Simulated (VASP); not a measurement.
# CaPb (P4/mmm) in VASP: further runs, part 2 of 2

VASP 6.6.1. Earlier steps stand in the parts before.

### Step 3. Single point, PBEsol (30.84 Å³/atom)

File INCAR:

```
  ALGO = Fast
  EDIFF = 1E-7
  ENCUT = 520
  GGA = PS
  ISIF = 2
  ISMEAR = 0
  LASPH = True
  LCHARG = False
  LREAL = False
  LWAVE = False
  NBANDS = 19
  NELM = 100
  PREC = Accurate
  SIGMA = 0.15
```

File KPOINTS:

```
k-points
0
Gamma
  14 14 12
```

File POSCAR:

```
CaPb
1.0
    3.5551841088      0.0000000000      0.0000000000
    0.0000000000      3.5551841088      0.0000000000
    0.0000000000      0.0000000000      4.8798457077
Ca Pb
1 1
Direct
    0.0000000000      0.0000000000      0.0000000000
    0.5000000000      0.5000000000      0.5000000000
```

Potentials or basis: VASP PAW PBE potentials, release 64 (Ca_sv, Pb_d).

Launch:

```sh
$ cat potpaw_PBE.64/Ca_sv/POTCAR potpaw_PBE.64/Pb_d/POTCAR > POTCAR
$ mpirun -np 1 vasp_std > vasp.out
```

OUTCAR:

```text
EDIFF = 1E-7
   ENCUT = 520
   GGA = PS
   ISIF = 2
   ISMEAR = 0
   LASPH = True
   LREAL = False
   NELM = 100
   PREC = Accurate

 ion  position               nearest neighbor table
   1  0.000  0.000  0.000-   2 3.50   2 3.50   2 3.50   2 3.50   2 3.50   2 3.50   2 3.50   2 3.50

   2  0.500  0.500  0.500-   1 3.50   1 3.50   1 3.50   1 3.50   1 3.50   1 3.50   1 3.50   1 3.50

  LATTYP: Found a simple tetragonal cell.
 ALAT       =     3.5551841088
 C/A-ratio  =     1.3726000000

  Lattice vectors:

 A1 = (   3.5551841088,   0.0000000000,   0.0000000000)
 A2 = (   0.0000000000,   3.5551841088,   0.0000000000)
 A3 = (   0.0000000000,   0.0000000000,   4.8798457077)

Analysis of symmetry for initial positions (statically):
=====================================================================
 Subroutine PRICEL returns:
 Original cell was already a primitive cell.

 Routine SETGRP: Setting up the symmetry group for a
 simple tetragonal supercell.

 Subroutine GETGRP returns: Found 16 space group operations
 (whereof 16 operations were pure point group operations)
 out of a pool of 16 trial point group operations.

The static configuration has the point symmetry D_4h.

Analysis of symmetry for dynamics (positions and initial velocities):
=====================================================================
 Subroutine PRICEL returns:
 Original cell was already a primitive cell.

 Routine SETGRP: Setting up the symmetry group for a
 simple tetragonal supercell.

 Subroutine GETGRP returns: Found 16 space group operations
 (whereof 16 operations were pure point group operations)
 out of a pool of 16 trial point group operations.

The dynamic configuration has the point symmetry D_4h.

 Subroutine INISYM returns: Found 16 space group operations
 (whereof 16 operations are pure point group operations),
 and found     1 'primitive' translations

----------------------------------------------------------------------------------------

                                     Primitive cell

  volume of cell :      61.6780

  direct lattice vectors                    reciprocal lattice vectors
     3.555184109  0.000000000  0.000000000     0.281279385  0.000000000  0.000000000
     0.000000000  3.555184109  0.000000000     0.000000000  0.281279385  0.000000000
     0.000000000  0.000000000  4.879845708     0.000000000  0.000000000  0.204924512

  length of vectors
     3.555184109  3.555184109  4.879845708     0.281279385  0.281279385  0.204924512

  position of ions in fractional coordinates (direct lattice)
     0.000000000  0.000000000  0.000000000
     0.500000000  0.500000000  0.500000000

  ion indices of the primitive-cell ions
   primitive index   ion index
                 1           1
                 2           2

----------------------------------------------------------------------------------------

 KPOINTS: k-points

Automatic generation of k-mesh.
 Grid dimensions read from file:
 generate k-points for:   14   14   12

 Generating k-lattice:

  Cartesian coordinates                     Fractional coordinates (reciprocal lattice)
     0.020091385  0.000000000  0.000000000     0.071428571  0.000000000  0.000000000
     0.000000000  0.020091385  0.000000000     0.000000000  0.071428571  0.000000000
     0.000000000  0.000000000  0.017077043     0.000000000  0.000000000  0.083333333

  Length of vectors
     0.020091385  0.020091385  0.017077043

  Shift w.r.t. Gamma in fractional coordinates (k-lattice)
     0.000000000  0.000000000  0.000000000

 Subroutine IBZKPT returns following result:
 ===========================================

 Found    252 irreducible k-points:

 Following reciprocal coordinates:
            Coordinates               Weight
  0.000000  0.000000  0.000000      1.000000
  0.071429  0.000000  0.000000      4.000000
  0.142857  0.000000  0.000000      4.000000
  0.214286  0.000000  0.000000      4.000000
  0.285714  0.000000  0.000000      4.000000
  0.357143  0.000000  0.000000      4.000000
[... 16 lines left out ...]
  0.285714  0.214286  0.000000      8.000000
  0.357143  0.214286  0.000000      8.000000
 [... further k-points ...]
   k-points           NKPTS =    252   k-points in BZ     NKDIM =    252   number of bands    NBANDS=     19
   number of dos      NEDOS =    301   number of ions     NIONS =      2
   total plane-waves  NPLWV =  28224
   dimension x,y,z NGX =    28 NGY =   28 NGZ =   36
   dimension x,y,z NGXF=    56 NGYF=   56 NGZF=   72
   ions per type =               1   1
   NGX,Y,Z   is equivalent  to a cutoff of  13.09, 13.09, 12.26 a.u.
   NGXF,Y,Z  is equivalent  to a cutoff of  26.19, 26.19, 24.53 a.u.
 SYSTEM =  unknown system
   PREC   = accura    normal or accurate (medium, high low for compatibility)
   ISTART =      0    job   : 0-new  1-cont  2-samecut
   ICHARG =      2    charge: 1-file 2-atom 10-const
   ISPIN  =      1    spin polarized calculation?
   LNONCOLLINEAR =      F non collinear calculations
   LSORBIT =      F    spin-orbit coupling
   LASPH  =      T    aspherical Exc in radial PAW
   ENCUT  =  520.0 eV  38.22 Ry    6.18 a.u.   6.61  6.61  9.07*2*pi/ulx,y,z
   NELM   =    100;   NELMIN=  2; NELMDL= -5     # of ELM steps
   EDIFF  = 0.1E-06   stopping-criterion for ELM
   LREAL  =      F    real-space projection
   EDIFFG = 0.1E-05   stopping-criterion for IOM
   NSW    =      0    number of steps for IOM
   IBRION =     -1    ionic relax: 0-MD 1-quasi-New 2-CG
   NFREE  =      0    steps in history (QN), initial steepest desc. (CG)
   ISIF   =      2    stress and relaxation
   ISYM   =      2    0-nonsym 1-usesym 2-fastsym
   POTIM  = 0.5000    time-step for ionic-motion
   TEBEG  =    0.0;   TEEND  =   0.0 temperature during run
   PSTRESS=    0.0 pullay stress
   NELECT =      24.0000    total number of electrons
   NUPDOWN=      -1.0000    fix difference up-down
   EMIN   =  10.00;   EMAX   =-10.00  energy-range for DOS
   EFERMI =   0.00;   METHOD = LEGACY
   ISMEAR =     0;   SIGMA  =   0.15  broadening in eV -4-tet -1-fermi 0-gaus
   EFERMI_NEDOS =   21; number of points for ismear=-14 and -15
   IALGO  =     68    algorithm
   IMIX   =      4    mixing-type and parameters
     AMIX     =   0.40;   BMIX     =  1.00
     AMIX_MAG =   1.60;   BMIX_MAG =  1.00
  volume/ion in A,a.u.               =      30.84       208.11
  Fermi-wavevector in a.u.,A,eV,Ry     =   1.195185  2.258572 19.435477  1.428467
  Thomas-Fermi vector in A             =   2.331157
   LORBIT       =      0    0 simple, 1 ext, 2 COOP (PROOUT), +10 PAW based schemes
   GGA     = PS    functional components
   LHFCALC =     F    Hartree Fock is set to
   AEXX    =    0.0000 exact exchange contribution
   IVDW    =     0    specifies the selected vdW correction
   LEPSILON=     F    determine dielectric tensor
   LRPA    =     F    only Hartree local field effects (RPA)
 non-spin polarized calculation
 RMM-DIIS sequential band-by-band and
 Gauss-broadening in eV      SIGMA  =   0.15
  energy-cutoff  :      520.00
  volume of cell :       61.68
 maximum number of plane-waves:      1698
 NGX is ok and might be reduce to    28
   NGX = 13   NGY = 13   NGZ = 19

 number of electron      24.0000003 magnetization

 Free energy of the ion-electron system (eV)
  ---------------------------------------------------
  ext. energy  EPLUGINS =         0.00000000
  ---------------------------------------------------
  free energy    TOTEN  =        -7.20551072 eV

  energy without entropy =       -7.19482922  energy(sigma->0) =       -7.20016997

 E-fermi :   5.0083     XC(G=0):  -9.5294

 val. band max:        4.9963821224   @ k =   0.3571   0.2857   0.0000
 cond. band min:       5.0127665473   @ k =   0.4286   0.2857   0.5000
 fundamental gap:      0.0163844248
 Fermi energy:         5.0082808570

 k-point     1 :       0.0000    0.0000    0.0000
  band No.  band energies     occupation
      1     -36.5013      2.00000
      2     -17.5581      2.00000
      3     -17.5196      2.00000
      4     -17.5196      2.00000
      5     -11.6334      2.00000
      6     -11.4676      2.00000
[... 11 lines left out ...]
     18       8.7042      0.00000
     19       9.3862      0.00000

 k-point     2 :       0.0714    0.0000    0.0000
  band No.  band energies     occupation
      1     -36.5005      2.00000
      2     -17.5571      2.00000
      3     -17.5299      2.00000
      4     -17.5187      2.00000
      5     -11.6255      2.00000
      6     -11.4637      2.00000
[... 476 lines left out ...]
 k-point    24 :       0.3571    0.2143    0.0000
  band No.  band energies     occupation
      1     -36.4815      2.00000
      2     -17.6745      2.00000
      3     -17.5814      2.00000
      4     -17.5317      2.00000
      5     -11.4870      2.00000
      6     -11.4560      2.00000
[... 11 lines left out ...]
     18       9.9772      0.00000
     19      10.7180      0.00000

 [... further k-points ...]
[... 5 lines left out ...]
  --------------------------------------------------------------------------------------
  -------------------------------------------------------------------------------------
  Total       -0.5172027     -0.5172027     -1.9071140      0.0000000     -0.0000000     -0.0000000
  in kB      -13.4351044    -13.4351044    -49.5401081      0.0000000     -0.0000000     -0.0000000
  external PRESSURE =     -25.4701056 kB  Pullay stress =       0.0000000 kB

 VOLUME and BASIS-vectors are now :
 -----------------------------------------------------------------------------
  energy-cutoff  :      520.00
  volume of cell :       61.68
      direct lattice vectors                 reciprocal lattice vectors
     3.555184109  0.000000000  0.000000000     0.281279385  0.000000000  0.000000000
     0.000000000  3.555184109  0.000000000     0.000000000  0.281279385  0.000000000
     0.000000000  0.000000000  4.879845708     0.000000000  0.000000000  0.204924512

 POSITION                                       TOTAL-FORCE (eV/Angst)
 -----------------------------------------------------------------------------------
      0.00000      0.00000      0.00000         0.000000      0.000000      0.000000
      1.77759      1.77759      2.43992         0.000000      0.000000      0.000000
 -----------------------------------------------------------------------------------
    total drift:                                0.000000      0.000000      0.000000

  FREE ENERGIE OF THE ION-ELECTRON SYSTEM (eV)
  ---------------------------------------------------
  free  energy   TOTEN  =        -7.2055107225 eV

  energy  without entropy=       -7.1948292161  energy(sigma->0) =       -7.20016997
```

OSZICAR:

```text
N       E                     dE             d eps       ncg     rms          rms(c)
DAV:   1     0.227420916224E+03    0.22742E+03   -0.12170E+04  9576   0.137E+03
DAV:   2     0.436801272120E+01   -0.22305E+03   -0.21824E+03  9708   0.360E+02
DAV:   3    -0.677113193856E+01   -0.11139E+02   -0.11026E+02 13007   0.941E+01
DAV:   4    -0.724625657748E+01   -0.47512E+00   -0.47277E+00 15806   0.166E+01
[... 18 lines left out ...]
RMM:  23    -0.720551095888E+01   -0.56571E-06   -0.11145E-06 13307   0.685E-03    0.407E-03
RMM:  24    -0.720551118701E+01   -0.22813E-06   -0.56971E-07 11438   0.507E-03    0.540E-03
RMM:  25    -0.720551102738E+01    0.15963E-06   -0.33125E-07 10167   0.355E-03    0.416E-03
RMM:  26    -0.720551078221E+01    0.24517E-06   -0.24202E-07 10090   0.294E-03    0.209E-03
RMM:  27    -0.720551072252E+01    0.59685E-07   -0.15980E-07  9162   0.215E-03
   1 F= -.72055107E+01 E0= -.72001700E+01  d E =-.106815E-01
```

stdout:

```text
POSCAR found type information on POSCAR CaPb
 POSCAR found :  2 types and       2 ions
 scaLAPACK will be used
[... 39 lines left out ...]
 num prob  num prob  num prob  num prob  num prob  num prob WARNING in EDDRMM: call to ZHEGV failed, returncode =   6  3     12
 num prob  num prob WARNING in EDDRMM: call to ZHEGV failed, returncode =   6  3      5
 num prob WARNING in EDDRMM: call to ZHEGV failed, returncode =   8  4     19
 num prob  num prob  num prob RMM:  26    -0.720551078221E+01    0.24517E-06   -0.24202E-07 10090   0.294E-03    0.209E-03
 num prob  num prob  num prob  num prob  num prob  num prob  num prob  num prob  num prob  num prob WARNING in EDDRMM: call to ZHEGV failed, returncode =   6  3     13
 num prob  num prob  num prob  num prob  num prob  num prob  num prob RMM:  27    -0.720551072252E+01    0.59685E-07   -0.15980E-07  9162   0.215E-03
```

It took 4 min on 1 thread of Intel Xeon 6975P-C (Granite Rapids), shared host; peak memory 0.41 GiB.

What came out:

```yaml
Free_energy: -7.2055 eV
Pressure: -2.5 GPa
Band_gap_on_the_k_mesh: zero (bands 12 and 13 overlap by 2.76 eV)
```

Caveat: the PAW data sets were made with another functional, which shifts forces and pressure a little; spin-orbit coupling is left out, which moves the levels of the heavy elements.
